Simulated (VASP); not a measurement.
# MgSe (Fm-3m) in VASP: notebook

Runs on MgSe. Level: BLYP+D3(BJ). Tasks: single point, relaxation of cell and atoms.

Program: VASP 6.6.1. These are calculated values, not measurements. Logs are shortened: lines on timing, memory, paths and dates and some standing lists are left out, and cuts for length are marked.

**1. The cell of the first run**

The structure is cubic, space group Fm-3m (No. 225). Conventional cell: a = 5.386 Å, b = 5.386 Å, c = 5.386 Å, α = 90.00°, β = 90.00°, γ = 90.00°. Mg (site symmetry m-3m) has 6 Se at 2.69 Å within 3.6 Å. Within 3.6 Å of Se (site symmetry m-3m) lie 6 Mg at 2.69 Å.

**2. Single point, BLYP+D3(BJ)**

INCAR

```
SYSTEM = MgSe
  AGGAC = 1.0
  AGGAX = 1.0
  ALDAC = 0.0
  ALDAX = 1.0
  ALGO = Normal
  EDIFF = 1E-6
  ENCUT = 520
  GGA = B5
  ISIF = 2
  ISMEAR = 0
  IVDW = 12
  LASPH = .TRUE.
  LCHARG = .FALSE.
  LREAL = .FALSE.
  LWAVE = .FALSE.
  NBANDS = 11
  NELM = 80
  PREC = Accurate
  SIGMA = 0.02
  VDW_A1 = 0.4298
  VDW_A2 = 4.2359
  VDW_S6 = 1.0
  VDW_S8 = 2.6996
```

KPOINTS

```
k-points
0
G
  8 8 8
  0 0 0
```

POSCAR

```
MgSe
1.0
    0.0000000000      2.6927848175      2.6927848175
    2.6927848175      0.0000000000      2.6927848175
    2.6927848175      2.6927848175      0.0000000000
Mg Se
1 1
Direct
    0.0000000000      0.0000000000      0.0000000000
    0.5000000000      0.5000000000      0.5000000000
```

Potentials or basis: VASP PAW PBE potentials, release 64 (Mg, Se).

Started as:

```sh
cat potpaw_PBE.64/Mg/POTCAR potpaw_PBE.64/Se/POTCAR > POTCAR
mpirun -np 1 vasp_std > vasp.out
```

OUTCAR:

```text
SYSTEM = MgSe
   EDIFF = 1E-6
   ENCUT = 520
   GGA = B5
   ISIF = 2
   ISMEAR = 0
   IVDW = 12
   LASPH = .TRUE.
   LREAL = .FALSE.
   NELM = 80
   PREC = Accurate
 IVDW          = 12

 ion  position               nearest neighbor table
   1  0.000  0.000  0.000-   2 2.69   2 2.69   2 2.69   2 2.69   2 2.69   2 2.69
   2  0.500  0.500  0.500-   1 2.69   1 2.69   1 2.69   1 2.69   1 2.69   1 2.69

  LATTYP: Found a face centered cubic cell.
 ALAT       =     5.3855696350

  Lattice vectors:

 A1 = (   0.0000000000,   2.6927848175,   2.6927848175)
 A2 = (   2.6927848175,   0.0000000000,   2.6927848175)
 A3 = (   2.6927848175,   2.6927848175,   0.0000000000)

Analysis of symmetry for initial positions (statically):
=====================================================================
 Subroutine PRICEL returns:
 Original cell was already a primitive cell.

 Routine SETGRP: Setting up the symmetry group for a
 face centered cubic supercell.

 Subroutine GETGRP returns: Found 48 space group operations
 (whereof 48 operations were pure point group operations)
 out of a pool of 48 trial point group operations.

The static configuration has the point symmetry O_h .

Analysis of symmetry for dynamics (positions and initial velocities):
=====================================================================
 Subroutine PRICEL returns:
 Original cell was already a primitive cell.

 Routine SETGRP: Setting up the symmetry group for a
 face centered cubic supercell.

 Subroutine GETGRP returns: Found 48 space group operations
 (whereof 48 operations were pure point group operations)
 out of a pool of 48 trial point group operations.

The dynamic configuration has the point symmetry O_h .

 Subroutine INISYM returns: Found 48 space group operations
 (whereof 48 operations are pure point group operations),
 and found     1 'primitive' translations

----------------------------------------------------------------------------------------

                                     Primitive cell

  volume of cell :      39.0513

  direct lattice vectors                    reciprocal lattice vectors
     0.000000000  2.692784818  2.692784818    -0.185681380  0.185681380  0.185681380
     2.692784818  0.000000000  2.692784818     0.185681380 -0.185681380  0.185681380
     2.692784818  2.692784818  0.000000000     0.185681380  0.185681380 -0.185681380

  length of vectors
     3.808172809  3.808172809  3.808172809     0.321609584  0.321609584  0.321609584

  position of ions in fractional coordinates (direct lattice)
     0.000000000  0.000000000  0.000000000
     0.500000000  0.500000000  0.500000000

  ion indices of the primitive-cell ions
   primitive index   ion index
                 1           1
                 2           2

----------------------------------------------------------------------------------------

 KPOINTS: k-points

Automatic generation of k-mesh.
 Grid dimensions read from file:
 generate k-points for:    8    8    8

 Generating k-lattice:

  Cartesian coordinates                     Fractional coordinates (reciprocal lattice)
    -0.023210172  0.023210172  0.023210172     0.125000000  0.000000000  0.000000000
     0.023210172 -0.023210172  0.023210172     0.000000000  0.125000000  0.000000000
     0.023210172  0.023210172 -0.023210172     0.000000000  0.000000000  0.125000000

  Length of vectors
     0.040201198  0.040201198  0.040201198

  Shift w.r.t. Gamma in fractional coordinates (k-lattice)
     0.000000000  0.000000000  0.000000000

 Subroutine IBZKPT returns following result:
 ===========================================

 Found     29 irreducible k-points:

 Following reciprocal coordinates:
            Coordinates               Weight
  0.000000  0.000000  0.000000      1.000000
  0.125000  0.000000  0.000000      8.000000
  0.250000  0.000000  0.000000      8.000000
  0.375000  0.000000  0.000000      8.000000
  0.500000  0.000000  0.000000      4.000000
  0.125000  0.125000  0.000000      6.000000
[... 16 lines left out ...]
  0.500000  0.250000  0.125000     48.000000
 -0.375000  0.250000  0.125000     24.000000
 [... further k-points ...]
   k-points           NKPTS =     29   k-points in BZ     NKDIM =     29   number of bands    NBANDS=     11
   number of dos      NEDOS =    301   number of ions     NIONS =      2
   total plane-waves  NPLWV =  21952
   dimension x,y,z NGX =    28 NGY =   28 NGZ =   28
   dimension x,y,z NGXF=    56 NGYF=   56 NGZF=   56
   ions per type =               1   1
   NGX,Y,Z   is equivalent  to a cutoff of  12.22, 12.22, 12.22 a.u.
   NGXF,Y,Z  is equivalent  to a cutoff of  24.45, 24.45, 24.45 a.u.
 SYSTEM =  MgSe
   PREC   = accura    normal or accurate (medium, high low for compatibility)
   ISTART =      0    job   : 0-new  1-cont  2-samecut
   ICHARG =      2    charge: 1-file 2-atom 10-const
   ISPIN  =      1    spin polarized calculation?
   LNONCOLLINEAR =      F non collinear calculations
   LSORBIT =      F    spin-orbit coupling
   LASPH  =      T    aspherical Exc in radial PAW
   ENCUT  =  520.0 eV  38.22 Ry    6.18 a.u.   7.08  7.08  7.08*2*pi/ulx,y,z
   NELM   =     80;   NELMIN=  2; NELMDL= -5     # of ELM steps
   EDIFF  = 0.1E-05   stopping-criterion for ELM
   LREAL  =      F    real-space projection
   EDIFFG = 0.1E-04   stopping-criterion for IOM
   NSW    =      0    number of steps for IOM
   IBRION =     -1    ionic relax: 0-MD 1-quasi-New 2-CG
   NFREE  =      0    steps in history (QN), initial steepest desc. (CG)
   ISIF   =      2    stress and relaxation
   ISYM   =      2    0-nonsym 1-usesym 2-fastsym
   POTIM  = 0.5000    time-step for ionic-motion
   TEBEG  =    0.0;   TEEND  =   0.0 temperature during run
   PSTRESS=    0.0 pullay stress
   NELECT =       8.0000    total number of electrons
   NUPDOWN=      -1.0000    fix difference up-down
   EMIN   =  10.00;   EMAX   =-10.00  energy-range for DOS
   EFERMI =   0.00;   METHOD = LEGACY
   ISMEAR =     0;   SIGMA  =   0.02  broadening in eV -4-tet -1-fermi 0-gaus
   EFERMI_NEDOS =   21; number of points for ismear=-14 and -15
   IALGO  =     38    algorithm
   IMIX   =      4    mixing-type and parameters
     AMIX     =   0.40;   BMIX     =  1.00
     AMIX_MAG =   1.60;   BMIX_MAG =  1.00
  volume/ion in A,a.u.               =      19.53       131.77
  Fermi-wavevector in a.u.,A,eV,Ry     =   0.965072  1.823722 12.671984  0.931365
  Thomas-Fermi vector in A             =   2.094758
   LORBIT       =      0    0 simple, 1 ext, 2 COOP (PROOUT), +10 PAW based schemes
   GGA     = B5    functional components
   LHFCALC =     F    Hartree Fock is set to
   AEXX    =    0.0000 exact exchange contribution
   IVDW    =    12    specifies the selected vdW correction
   LEPSILON=     F    determine dielectric tensor
   LRPA    =     F    only Hartree local field effects (RPA)
 non-spin polarized calculation
 Gauss-broadening in eV      SIGMA  =   0.02
  energy-cutoff  :      520.00
  volume of cell :       39.05
 maximum number of plane-waves:      1067
   NGX = 15   NGY = 15   NGZ = 15

 number of electron       8.0000000 magnetization

 Free energy of the ion-electron system (eV)
  ---------------------------------------------------
  ext. energy  EPLUGINS =         0.00000000
  ---------------------------------------------------
  free energy    TOTEN  =        -6.33060218 eV

  energy without entropy =       -6.33060218  energy(sigma->0) =       -6.33060218

 E-fermi :   4.0851     XC(G=0):  -9.0490

 val. band max:        3.9336892376   @ k =   0.0000   0.0000   0.0000
 cond. band min:       5.8671588693   @ k =   0.5000   0.5000   0.0000
 fundamental gap:      1.9334696317
 Fermi energy:         4.0850619128

 k-point     1 :       0.0000    0.0000    0.0000
  band No.  band energies     occupation
      1      -9.1655      2.00000
      2       3.9337      2.00000
      3       3.9337      2.00000
      4       3.9337      2.00000
      5       6.9608      0.00000
      6      11.5526      0.00000
      7      11.5526      0.00000
      8      11.5526      0.00000
      9      14.0416      0.00000
     10      14.0416      0.00000
     11      15.5379      0.00000

 k-point     2 :       0.1250    0.0000    0.0000
  band No.  band energies     occupation
      1      -9.0267      2.00000
      2       2.7373      2.00000
      3       3.8288      2.00000
      4       3.8288      2.00000
      5       7.8914      0.00000
      6      11.3072      0.00000
      7      11.7843      0.00000
      8      11.7843      0.00000
      9      13.0910      0.00000
     10      13.0910      0.00000
     11      15.0930      0.00000

 k-point     3 :       0.2500    0.0000    0.0000
  band No.  band energies     occupation
      1      -8.6538      2.00000
      2       0.9035      2.00000
      3       3.6015      2.00000
      4       3.6015      2.00000
      5       8.4259      0.00000
      6      11.1986      0.00000
      7      11.1986      0.00000
      8      12.0704      0.00000
      9      13.7541      0.00000
     10      13.7541      0.00000
     11      14.3285      0.00000

 k-point     4 :       0.3750    0.0000    0.0000
  band No.  band energies     occupation
      1      -8.2054      2.00000
      2      -0.5359      2.00000
      3       3.4028      2.00000
      4       3.4028      2.00000
      5       8.2318      0.00000
      6      10.4723      0.00000
      7      10.4723      0.00000
      8      12.9596      0.00000
      9      14.7749      0.00000
     10      15.7354      0.00000
     11      15.7354      0.00000
[... 239 lines left out ...]
 k-point    22 :       0.3750    0.2500    0.1250
  band No.  band energies     occupation
      1      -8.3633      2.00000
      2       0.6455      2.00000
      3       2.3690      2.00000
      4       3.2140      2.00000
      5       9.0128      0.00000
      6      10.2494      0.00000
      7      10.5673      0.00000
      8      12.6191      0.00000
      9      13.7646      0.00000
     10      16.7419      0.00000
     11      17.2618      0.00000

 k-point    23 :       0.5000    0.2500    0.1250
  band No.  band energies     occupation
      1      -7.9866      2.00000
      2      -0.1881      2.00000
      3       1.8220      2.00000
      4       2.8693      2.00000
      5       8.8805      0.00000
      6       9.9579      0.00000
      7      11.4613      0.00000
      8      12.5605      0.00000
      9      15.1865      0.00000
     10      17.0094      0.00000
     11      17.8190      0.00000

 k-point    24 :      -0.3750    0.2500    0.1250
  band No.  band energies     occupation
      1      -7.8091      2.00000
      2      -0.5688      2.00000
      3       1.6815      2.00000
      4       2.6889      2.00000
      5       8.8470      0.00000
      6       9.6702      0.00000
      7      11.9547      0.00000
      8      13.3953      0.00000
      9      15.3640      0.00000
     10      16.0465      0.00000
     11      18.5189      0.00000

 [... further k-points ...]

------------------------ aborting loop because EDIFF is reached ----------------------------------------

 Edisp (eV)   -1.75334

 E8    (eV) :    -1.2767

  FORCE on cell =-STRESS in cart. coord.  units (eV):
  Direction    XX          YY          ZZ          XY          YZ          ZX
  --------------------------------------------------------------------------------------
  -------------------------------------------------------------------------------------
  Total       0.01579     0.01579     0.01579     0.00000     0.00000    -0.00000
  in kB       0.64789     0.64789     0.64789     0.00000     0.00000    -0.00000
  external pressure =        0.65 kB  Pullay stress =        0.00 kB

 VOLUME and BASIS-vectors are now :
 -----------------------------------------------------------------------------
  energy-cutoff  :      520.00
  volume of cell :       39.05
      direct lattice vectors                 reciprocal lattice vectors
     0.000000000  2.692784818  2.692784818    -0.185681380  0.185681380  0.185681380
     2.692784818  0.000000000  2.692784818     0.185681380 -0.185681380  0.185681380
     2.692784818  2.692784818  0.000000000     0.185681380  0.185681380 -0.185681380

 POSITION                                       TOTAL-FORCE (eV/Angst)
 -----------------------------------------------------------------------------------
      0.00000      0.00000      0.00000        -0.000000     -0.000000     -0.000000
      2.69278      2.69278      2.69278         0.000000      0.000000      0.000000
 -----------------------------------------------------------------------------------
    total drift:                                0.000000      0.000000      0.000000

  FREE ENERGIE OF THE ION-ELECTRON SYSTEM (eV)
  ---------------------------------------------------
  free  energy   TOTEN  =        -8.0839403126 eV

  energy  without entropy=       -8.0839403126  energy(sigma->0) =       -8.08394031
```

It took 11 s on 1 thread of Intel Xeon 6975P-C (Granite Rapids), shared host; peak memory 0.16 GiB.

What came out:

| Item | Value |
| --- | --- |
| Free energy | -8.0839 eV |
| Pressure | 0.1 GPa |
| Band gap on the k mesh | 1.93 eV (least direct gap 3.03 eV) |
| Dispersion energy per atom | -0.877 eV |

Caveat: the PAW data sets were made with another functional, which shifts forces and pressure a little. A k mesh can miss the band edges.

**3. Relaxation of cell and atoms, BLYP+D3(BJ)**

This run uses another cell than the first one, of 20.25 Å³/atom.

INCAR

```
AGGAC    = 1.0          
AGGAX    = 1.0          
ALDAC    = 0.0          
ALDAX    = 1.0          
ALGO     = Normal         # electronic algorithm
EDIFF    = 1E-7           # SCF threshold, eV
EDIFFG   = -0.005         # ionic threshold
ENCUT    = 600            # plane-wave cutoff, eV
GGA      = B5             # functional
GGA_COMPAT= F            
IBRION   = 2              # ionic algorithm
ISIF     = 3              # what is computed and relaxed
ISMEAR   = 0              # smearing method
IVDW     = 12             # dispersion correction
LASPH    = T              # aspherical terms in the spheres
LCHARG   = F              # write CHGCAR
LREAL    = F              # projectors in reciprocal space
LWAVE    = F              # write WAVECAR
NELM     = 120            # most SCF steps
NELMIN   = 4            
NSW      = 80             # ionic steps
PREC     = Accurate       # precision mode
SIGMA    = 0.02           # smearing width, eV
VDW_A1   = 0.4298       
VDW_A2   = 4.2359       
VDW_S6   = 1.0          
VDW_S8   = 2.6996
```

KPOINTS

```
k-points
0
Gamma
  8 8 8
```

POSCAR

```
MgSe
1.0
    0.0000000000      2.7255000000      2.7255000000
    2.7255000000      0.0000000000      2.7255000000
    2.7255000000      2.7255000000      0.0000000000
Mg Se
1 1
Direct
    0.0000000000      0.0000000000      0.0000000000
    0.5000000000      0.5000000000      0.5000000000
```

Potentials or basis: VASP PAW PBE potentials, release 64 (Mg, Se).

Started as:

```sh
cat potpaw_PBE.64/Mg/POTCAR potpaw_PBE.64/Se/POTCAR > POTCAR
mpirun -np 1 vasp_std > vasp.out
```

It took 32 s on 1 thread of Intel Xeon 6975P-C (Granite Rapids), shared host; peak memory 0.2 GiB.

The run converged. Its results:

```
Free energy                           : -8.0841 eV
Relaxed volume                        : 19.54 Å³/atom
Relaxed cell                          : a = 3.809 Å, b = 3.809 Å, c = 3.809 Å, α = 60.00°, β = 60.00°, γ = 60.00°
Space group after relaxing (to 0.1 Å) : Fm-3m (No. 225)
Energy gained by relaxing             : 5.2 meV/atom
Ionic steps                           : 3
Pressure after relaxing               : 0.0 GPa
Band gap on the k mesh                : 1.93 eV (least direct gap 3.02 eV)
Dispersion energy per atom            : -0.876 eV
```

The path:
```
step  energy change (eV)  largest force (eV/Å)  pressure (GPa)  volume (Å³)
   1              0.0000                0.0000           -2.32        40.49
   2             -0.0100                0.0000            0.53        38.80
   3             -0.0104                0.0000            0.00        39.09
```

Final structure:
```
Mg Se
1.0
     0.00000    2.69364    2.69364
     2.69364    0.00000    2.69364
     2.69364    2.69364    0.00000
Mg Se
1 1
Direct
  0.00000 0.00000 0.00000
  0.50000 0.50000 0.50000
```

Levels at points of the mesh, in eV from the valence-band top:
```csv
k point,band 1,band 2,band 3,band 4,band 5,band 6,band 7,band 8
"(0.00, 0.00, 0.00)",-13.09,0.00,0.00,0.00,3.02,7.62,7.62,7.62
"(0.50, 0.00, 0.00)",-11.92,-5.03,-0.61,-0.61,4.18,6.28,6.28,8.93
"(0.50, 0.50, 0.00)",-11.58,-4.32,-1.82,-1.82,1.93,4.21,12.37,12.64
```

Caveat: the PAW data sets were made with another functional, which shifts forces and pressure a little.
